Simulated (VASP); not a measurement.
**Driving VASP from ASE on SnSe2**

Do ASE scripts that read SnSe2 from different structure formats give one answer, and do several routes find one equilibrium volume? All runs use r2SCAN. Left out of this account: 1 further run (fields: a reference on another mesh). The start is a cell from a database of measured crystal structures.

Calculated with VASP 6.6.1; r2SCAN; plane waves and PAW (Sn_d, Se).

This is a report of a sequence of runs, with most program output left out.

### 1. The structure

It takes space group P-3m1 (No. 164, trigonal). Conventional cell: a = 3.811 Å, b = 3.811 Å, c = 6.136 Å, α = 90.00°, β = 90.00°, γ = 120.00°. Nearest to Sn lie 6 Se at 2.68 Å. Nearest to Se lie 3 Sn at 2.68 Å. Farther neighbours and most contacts between anions are not listed.

Structure file:

```cif
data_structure
_symmetry_space_group_name_H-M 'P 1'
_symmetry_Int_Tables_number 1
_cell_length_a 3.8110
_cell_length_b 3.8110
_cell_length_c 6.1360
_cell_angle_alpha 90.000
_cell_angle_beta 90.000
_cell_angle_gamma 120.000
_cell_volume 77.18
loop_
_atom_site_label
_atom_site_type_symbol
_atom_site_fract_x
_atom_site_fract_y
_atom_site_fract_z
_atom_site_occupancy
Sn1 Sn 0.00000 0.00000 0.00000 1
Se2 Se 0.33333 0.66667 0.24900 1
Se3 Se 0.66667 0.33333 0.75100 1
```

### 2. Self-consistent run (r2SCAN, through ASE)

A single point through ASE, with the structure typed into the script.

run.py reads:

```python
import numpy as np
from ase.calculators.vasp import Vasp
from ase import Atoms
from ase.dft.bandgap import bandgap

atoms = Atoms(['Sn', 'Se', 'Se'],
              cell=[[3.811, 0.0, 0.0], [-1.9055, 3.30042281, 0.0], [0.0, 0.0, 6.136]],
              scaled_positions=[[0.0, 0.0, 0.0], [0.33333333, 0.66666667, 0.249], [0.66666667, 0.33333333, 0.751]],
              pbc=True)

calc = Vasp(
    xc='r2scan',
    pp='PBE',
    prec='Accurate',
    encut=400,
    ediff=1e-06,
    nelm=100,
    ismear=-1,
    sigma=0.05,
    lreal=False,
    algo='Normal',
    lasph=True,
    nbands=19,
    lorbit=11,
    lwave=False,
    lcharg=False,
    kpar=4,
    isif=2,
    pp_version='64',
    setups={'Sn': '_d', 'Se': ''},
    kpts=(7, 7, 4),
    gamma=True,
    txt='vasp.out',
)
atoms.calc = calc

print("energy (eV):", round(atoms.get_potential_energy(), 6))
print("Fermi level (eV):", round(calc.get_fermi_level(), 4))
print("forces (eV/A):")
print(np.round(atoms.get_forces(), 4))
print("stress (GPa, Voigt, tension positive):", np.round(atoms.get_stress() * 160.21766, 3))
gap, p1, p2 = bandgap(calc, direct=False)
print("gap on the mesh (eV):", round(gap, 4))
```

PAW data sets: Sn_d and Se (PBE family, release 64).

Started as:

```
$ export ASE_VASP_COMMAND="mpirun -np 4 vasp_std"
$ python run.py
```

It took 45 s on 4 MPI ranks of Intel Xeon Platinum 8488C (Sapphire Rapids), shared host; peak memory 0.71 GiB.

The gap is read on the k-mesh alone, so it is an upper bound where the band edges lie off the mesh. The PAW data sets were made with PBE, which is usual practice but a small mismatch for other functionals. At this level the cell is under a pressure of 3.6 GPa, so at these settings it is away from equilibrium.

This step gave:

```yaml
scf_cycles: 13
electrons: 26
bands: 19
irreducible_k_points: 28
symmetry_operations: 12
free_energy_toten: -54.5790 eV
fermi_energy: 4.434 eV
pressure: 3.616 GPa
metallic: no
valence_top_at_k: 0, 0, 0
conduction_bottom_at_k: 0, 0.4286, 0.25
least_direct_gap_at_k: 0, 0, 0
gap_on_the_k_mesh: 1.093 eV
least_direct_gap_on_the_k_mesh: 1.529 eV
```

Force by atom:

| atom | x (eV/Å) | y (eV/Å) | z (eV/Å) | size |
| --- | --- | --- | --- | --- |
| Sn1 | 0.000 | 0.000 | 0.000 | 0.000 |
| Se2 | 0.000 | 0.000 | 0.531 | 0.531 |
| Se3 | 0.000 | 0.000 | -0.531 | 0.531 |

The pressure is 3.62 GPa and the largest force 0.531 eV/Å, so the cell is not at a minimum at these settings.

### 3. Total energy, forces and stress (r2SCAN, through ASE)

The single point through ASE, with the structure read from a CIF with its space group. The mesh changes to 6×6×3, so this is no clean test of the format.

run.py: that of step 2 with these lines changed.

```diff
@@ -2,9 +2,6 @@
 from ase.calculators.vasp import Vasp
-from ase import Atoms
+from ase.io import read
 from ase.dft.bandgap import bandgap
 
-atoms = Atoms(['Sn', 'Se', 'Se'],
-              cell=[[3.811, 0.0, 0.0], [-1.9055, 3.30042281, 0.0], [0.0, 0.0, 6.136]],
-              scaled_positions=[[0.0, 0.0, 0.0], [0.33333333, 0.66666667, 0.249], [0.66666667, 0.33333333, 0.751]],
-              pbc=True)
+atoms = read('SnSe2.cif')
 
@@ -30,3 +27,3 @@
     setups={'Sn': '_d', 'Se': ''},
-    kpts=(7, 7, 4),
+    kpts=(6, 6, 3),
     gamma=True,
```

SnSe2.cif reads:

```cif
data_SnSe2
_cell_length_a 3.81100000
_cell_length_b 3.81100000
_cell_length_c 6.13600000
_cell_angle_alpha 90.00000000
_cell_angle_beta 90.00000000
_cell_angle_gamma 120.00000000
_space_group_name_H-M_alt 'P-3m1'
_space_group_name_Hall '-P 3 2"'
_space_group_IT_number 164
loop_
_space_group_symop_operation_xyz
'x,y,z'
'-x,-y,-z'
'-y,x-y,z'
'y,-x+y,-z'
'-x+y,-x,z'
'x-y,x,-z'
'y,x,-z'
'-y,-x,z'
'x-y,-y,-z'
'-x+y,y,z'
'-x,-x+y,-z'
'x,x-y,z'
loop_
_atom_site_label
_atom_site_type_symbol
_atom_site_symmetry_multiplicity
_atom_site_Wyckoff_symbol
_atom_site_fract_x
_atom_site_fract_y
_atom_site_fract_z
_atom_site_occupancy
Sn1 Sn 1 a 0.0000000000 0.0000000000 0.0000000000 1
Se1 Se 2 d 0.3333333333 0.6666666667 0.2490000000 1
```

The job ended after 36 s (4 MPI ranks; peak memory 0.7 GiB; 2.2 min of CPU time).

At this level the cell is under a pressure of 3.7 GPa, so at these settings it is away from equilibrium.

A gap read on the k-mesh alone can miss the band edges.

Numbers from this step:

- irreducible k-points: 17
- free energy (TOTEN): -54.5688 eV
- Fermi energy: 4.407 eV
- pressure: 3.654 GPa
- conduction bottom at k: 0.5, 0, 0.3333
- gap on the k-mesh: 1.060 eV

Force by atom:

| atom | x (eV/Å) | y (eV/Å) | z (eV/Å) | size |
| --- | --- | --- | --- | --- |
| Sn1 | 0.000 | 0.000 | 0.000 | 0.000 |
| Se2 | 0.000 | 0.000 | 0.509 | 0.509 |
| Se3 | 0.000 | 0.000 | -0.509 | 0.509 |

The energy lies +3.39 meV an atom from the first script, on another mesh.

### 4. Full relaxation (r2SCAN, through ASE)

The start need not lie at this functional's minimum. ISIF = 3 frees volume, shape and positions, and EDIFFG sets the threshold on forces and stress at which the search stops.

run.py reads:

```python
import numpy as np
from ase.calculators.vasp import Vasp
from ase import Atoms

atoms = Atoms(['Sn', 'Se', 'Se'],
              cell=[[3.811, 0.0, 0.0], [-1.9055, 3.30042281, 0.0], [0.0, 0.0, 6.136]],
              scaled_positions=[[0.0, 0.0, 0.0], [0.33333333, 0.66666667, 0.249], [0.66666667, 0.33333333, 0.751]],
              pbc=True)

calc = Vasp(
    xc='r2scan',
    pp='PBE',
    prec='Accurate',
    encut=400,
    ediff=1e-06,
    nelm=100,
    ismear=-1,
    sigma=0.05,
    lreal=False,
    algo='Normal',
    lasph=True,
    nbands=19,
    lorbit=11,
    lwave=False,
    lcharg=False,
    kpar=4,
    ibrion=2,
    nsw=60,
    isif=3,
    ediffg=-0.01,
    pp_version='64',
    setups={'Sn': '_d', 'Se': ''},
    kpts=(7, 7, 4),
    gamma=True,
    txt='vasp.out',
)
atoms.calc = calc

print("energy (eV):", round(atoms.get_potential_energy(), 6))
print("Fermi level (eV):", round(calc.get_fermi_level(), 4))
print("forces (eV/A):")
print(np.round(atoms.get_forces(), 4))
print("stress (GPa, Voigt, tension positive):", np.round(atoms.get_stress() * 160.21766, 3))
print("cell (A, degrees):", np.round(atoms.cell.cellpar(), 4))
print("volume (A^3):", round(atoms.get_volume(), 4))
print("positions:")
print(np.round(atoms.get_scaled_positions(), 5))
```

It took 6.2 min on 4 MPI ranks; peak memory 0.8 GiB.

The bonds form layers, held to each other by dispersion, which r2SCAN holds only at short range, so the spacing between them may come out too wide. The run keeps the 12 symmetry operations of its start, so it cannot find a distortion of lower symmetry.

The steps of the relaxation:

| step | energy less that of the first step (eV) | largest force (eV/Å) | pressure (GPa) | volume (Å³) |
| --- | --- | --- | --- | --- |
| 1 | 0.0000 | 0.5314 | 3.62 | 77.18 |
| 2 | -0.0053 | 0.5125 | -2.90 | 83.84 |
| 3 | -0.0439 | 0.0393 | -0.06 | 80.50 |
| 4 | -0.0438 | 0.0288 | 0.02 | 80.43 |
| 5 | -0.0451 | 0.0496 | 0.06 | 80.44 |
| 6 | -0.0459 | 0.0858 | 0.14 | 80.46 |
| 7 | -0.0470 | 0.0795 | 0.08 | 80.79 |
| 8 | -0.0491 | 0.0599 | -0.09 | 81.81 |
| 9 | -0.0490 | 0.0201 | -0.37 | 83.84 |
| 10 | -0.0497 | 0.0361 | -0.25 | 82.84 |
| 11 | -0.0490 | 0.0880 | 0.43 | 82.50 |
| 12 | -0.0499 | 0.0057 | -0.01 | 82.72 |

| conventional cell, symmetrised | before | after | change |
| --- | --- | --- | --- |
| a (Å) | 3.811 | 3.843 | +0.8 % |
| b (Å) | 3.811 | 3.843 | +0.8 % |
| c (Å) | 6.136 | 6.467 | +5.4 % |
| volume (Å³/atom) | 25.73 | 27.57 | +7.2 % |

The atoms that moved most (Å, as changes of fractional coordinates times the final cell):

| atom | dx | dy | dz | length |
| --- | --- | --- | --- | --- |
| Se2 | 0.000 | 0.000 | -0.037 | 0.037 |
| Se3 | 0.000 | 0.000 | 0.037 | 0.037 |

The relaxed structure:

```xyz
3
Lattice="3.8432 0.0000 0.0000 -1.9216 3.3283 0.0000 0.0000 0.0000 6.4667" Properties=species:S:1:pos:R:3 pbc="T T T"
Sn    0.0000    0.0000    0.0000
Se    0.0000    2.2189    1.5727
Se    1.9216    1.1094    4.8940
```

Numbers from this step:

```yaml
irreducible_k_points: 28
free_energy_toten: -54.6289 eV
fermi_energy: 3.656 eV
pressure: -0.01442 GPa
valence_top_at_k: 0.1429, 0, 0.25
conduction_bottom_at_k: 0, 0.4286, 0.25
least_direct_gap_at_k: 0, 0.4286, 0.25
scf_cycles_over_all_ionic_steps: 94
gap_on_the_k_mesh: 1.105 eV
least_direct_gap_on_the_k_mesh: 1.470 eV
```

It ends with a largest force of 0.006 eV/Å and a pressure of -0.01 GPa.

### 5. Equation of state by an ASE loop (r2SCAN)

An ASE loop scales the volume and fits the energies, which gives the bulk modulus from energies alone.

run.py reads:

```python
import numpy as np
from ase.calculators.vasp import Vasp
from ase.io import read
from ase.eos import EquationOfState
from ase.units import GPa

atoms = read('structure.vasp')

calc = Vasp(
    xc='r2scan',
    pp='PBE',
    prec='Accurate',
    encut=400,
    ediff=1e-06,
    nelm=100,
    ismear=-1,
    sigma=0.05,
    lreal=False,
    algo='Normal',
    lasph=True,
    nbands=19,
    lorbit=11,
    lwave=False,
    lcharg=False,
    kpar=4,
    isif=2,
    pp_version='64',
    setups={'Sn': '_d', 'Se': ''},
    kpts=(7, 7, 4),
    gamma=True,
    txt='vasp.out',
)
atoms.calc = calc

cell, volumes, energies = atoms.get_cell(), [], []
for x in [0.94, 0.96, 0.98, 1.0, 1.02, 1.04, 1.06]:
    atoms.set_cell(cell * x ** (1 / 3), scale_atoms=True)
    volumes.append(atoms.get_volume())
    energies.append(atoms.get_potential_energy())
    print(f"{x:.2f}  V = {volumes[-1]:.4f} A^3  E = {energies[-1]:.6f} eV")
v0, e0, b0 = EquationOfState(volumes, energies, eos="birchmurnaghan").fit()
print(f"V0 = {v0:.4f} A^3  E0 = {e0:.6f} eV  B0 = {b0 / GPa:.2f} GPa")
```

structure.vasp reads:

```
SnSe2
1.0
    3.8110000000      0.0000000000      0.0000000000
   -1.9055000000      3.3004228138      0.0000000000
    0.0000000000      0.0000000000      6.1360000000
Sn Se
1 2
Direct
    0.0000000000      0.0000000000      0.0000000000
    0.3333333333      0.6666666667      0.2490000000
    0.6666666667      0.3333333333      0.7510000000
```

Wall time 4.9 min (4 MPI ranks); peak memory 0.76 GiB.

Numbers from this step:

- bulk modulus: 66.64 GPa
- equilibrium volume of the fit: 27.03 Å³/atom

The fitted volume lies -1.96 % from the relaxed one.

### 6. Relaxation driven by ASE (r2SCAN)

Here ASE drives the relaxation and calls VASP for forces and stress at each step.

run.py reads:

```python
import numpy as np
from ase.calculators.vasp import Vasp
from ase import Atoms
from ase.optimize import BFGS
from ase.filters import FrechetCellFilter

atoms = Atoms(['Sn', 'Se', 'Se'],
              cell=[[3.811, 0.0, 0.0], [-1.9055, 3.30042281, 0.0], [0.0, 0.0, 6.136]],
              scaled_positions=[[0.0, 0.0, 0.0], [0.33333333, 0.66666667, 0.249], [0.66666667, 0.33333333, 0.751]],
              pbc=True)

calc = Vasp(
    xc='r2scan',
    pp='PBE',
    prec='Accurate',
    encut=400,
    ediff=1e-06,
    nelm=100,
    ismear=-1,
    sigma=0.05,
    lreal=False,
    algo='Normal',
    lasph=True,
    nbands=19,
    lorbit=11,
    lwave=False,
    lcharg=False,
    kpar=4,
    isif=2,
    pp_version='64',
    setups={'Sn': '_d', 'Se': ''},
    kpts=(7, 7, 4),
    gamma=True,
    txt='vasp.out',
)
atoms.calc = calc

BFGS(FrechetCellFilter(atoms)).run(fmax=0.02, steps=30)
print("cell (A, degrees):", np.round(atoms.cell.cellpar(), 4))
print("volume (A^3):", round(atoms.get_volume(), 4))
print("energy (eV):", round(atoms.get_potential_energy(), 6))
print("Fermi level (eV):", round(calc.get_fermi_level(), 4))
print("forces (eV/A):")
print(np.round(atoms.get_forces(), 4))
print("stress (GPa, Voigt, tension positive):", np.round(atoms.get_stress() * 160.21766, 3))
```

Run time: 10 min. Hardware: 4 MPI ranks; peak memory 0.75 GiB.

This step gave:

- optimizer steps: 13
- volume after bfgs: 27.67 Å³/atom

### 7. Side by side

| run | atoms | mesh | energy (eV/atom) | pressure (GPa) |
| --- | --- | --- | --- | --- |
| ASE, structure typed into the script | 3 | 7×7×4 | -18.19300 | 3.616 |
| ASE, structure read from a CIF with its space group | 3 | 6×6×3 | -18.18961 | 3.654 |

### 8. Total energy, forces and stress (r2SCAN, through ASE), changed input

This step: r2SCAN, DFT+U; plane waves and PAW (Sn_d, Se) (VASP 6.6.1).

This run is made with a changed input; what comes of it follows.

run.py: that of step 6 with these lines changed.

```diff
@@ -3,4 +3,3 @@
 from ase import Atoms
-from ase.optimize import BFGS
-from ase.filters import FrechetCellFilter
+from ase.dft.bandgap import bandgap
 
@@ -17,3 +16,3 @@
     ediff=1e-06,
-    nelm=100,
+    nelm=98,
     ismear=-1,
@@ -29,2 +28,4 @@
     isif=2,
+    ldau=True,
+    ldautype=2,
     pp_version='64',
@@ -34,2 +35,3 @@
     txt='vasp.out',
+    custom={'LDAUL': '2 2 2 2 2', 'LDAUU': '4'},
 )
@@ -37,5 +39,2 @@
 
-BFGS(FrechetCellFilter(atoms)).run(fmax=0.02, steps=30)
-print("cell (A, degrees):", np.round(atoms.cell.cellpar(), 4))
-print("volume (A^3):", round(atoms.get_volume(), 4))
 print("energy (eV):", round(atoms.get_potential_energy(), 6))
@@ -45 +44,3 @@
 print("stress (GPa, Voigt, tension positive):", np.round(atoms.get_stress() * 160.21766, 3))
+gap, p1, p2 = bandgap(calc, direct=False)
+print("gap on the mesh (eV):", round(gap, 4))
```

It took 6 s on 4 MPI ranks.

The input was rejected at the start.

VASP's message: “Error reading item LDAUU from file INCAR. Error code was IERR= 5 ... .”. No number of this run is used.

The fault in the input: wrong count of Hubbard values (LDAU = true, LDAUTYPE = 2, LDAUL = "2 2 2 2 2" and LDAUU = "4"). LDAUL, LDAUU and LDAUJ need one entry a species.

### 9. Results

- energy, ASE, structure typed into the script: -18.19300 eV/atom
- energy, ASE, structure read from a CIF with its space group: -18.18961 eV/atom
- volume from VASP's own relaxation: 27.57 Å³/atom
- volume from the fit of the ASE volume loop: 27.03 Å³/atom
- volume from BFGS in ASE: 27.67 Å³/atom

With the structure read from a CIF with its space group, ASE's run differs from the first script by +3.4 meV an atom, which comes from its other mesh. The routes to the equilibrium volume agree within 2.36 %. VASP's relaxation keeps the plane waves of its start, while ASE starts VASP afresh at each cell, and a loop at fixed shape can't relax anything but the volume. The bonds form layers, and without a dispersion term the spacing between them, and what depends on it, is unreliable.

[Lines on the potential files, build, host, timing and source positions are cut from VASP's logs without a mark.]

[Logs are printed without paths, hosts, clocks, repeated set-up lines and the standing remarks that a program may print on its own settings, such as how far it seeks lower states.]

[Hosts, paths, dates, database ids (printed as entryN), source tags and the programs' standing remarks are cut or masked in the printed files.]

[A measured line is paired with the nearest computed mode of its activity, which favours agreement.]

[In band tables of VASP the shares of atoms and orbitals are scaled to a sum of 1 inside the atoms' spheres.]
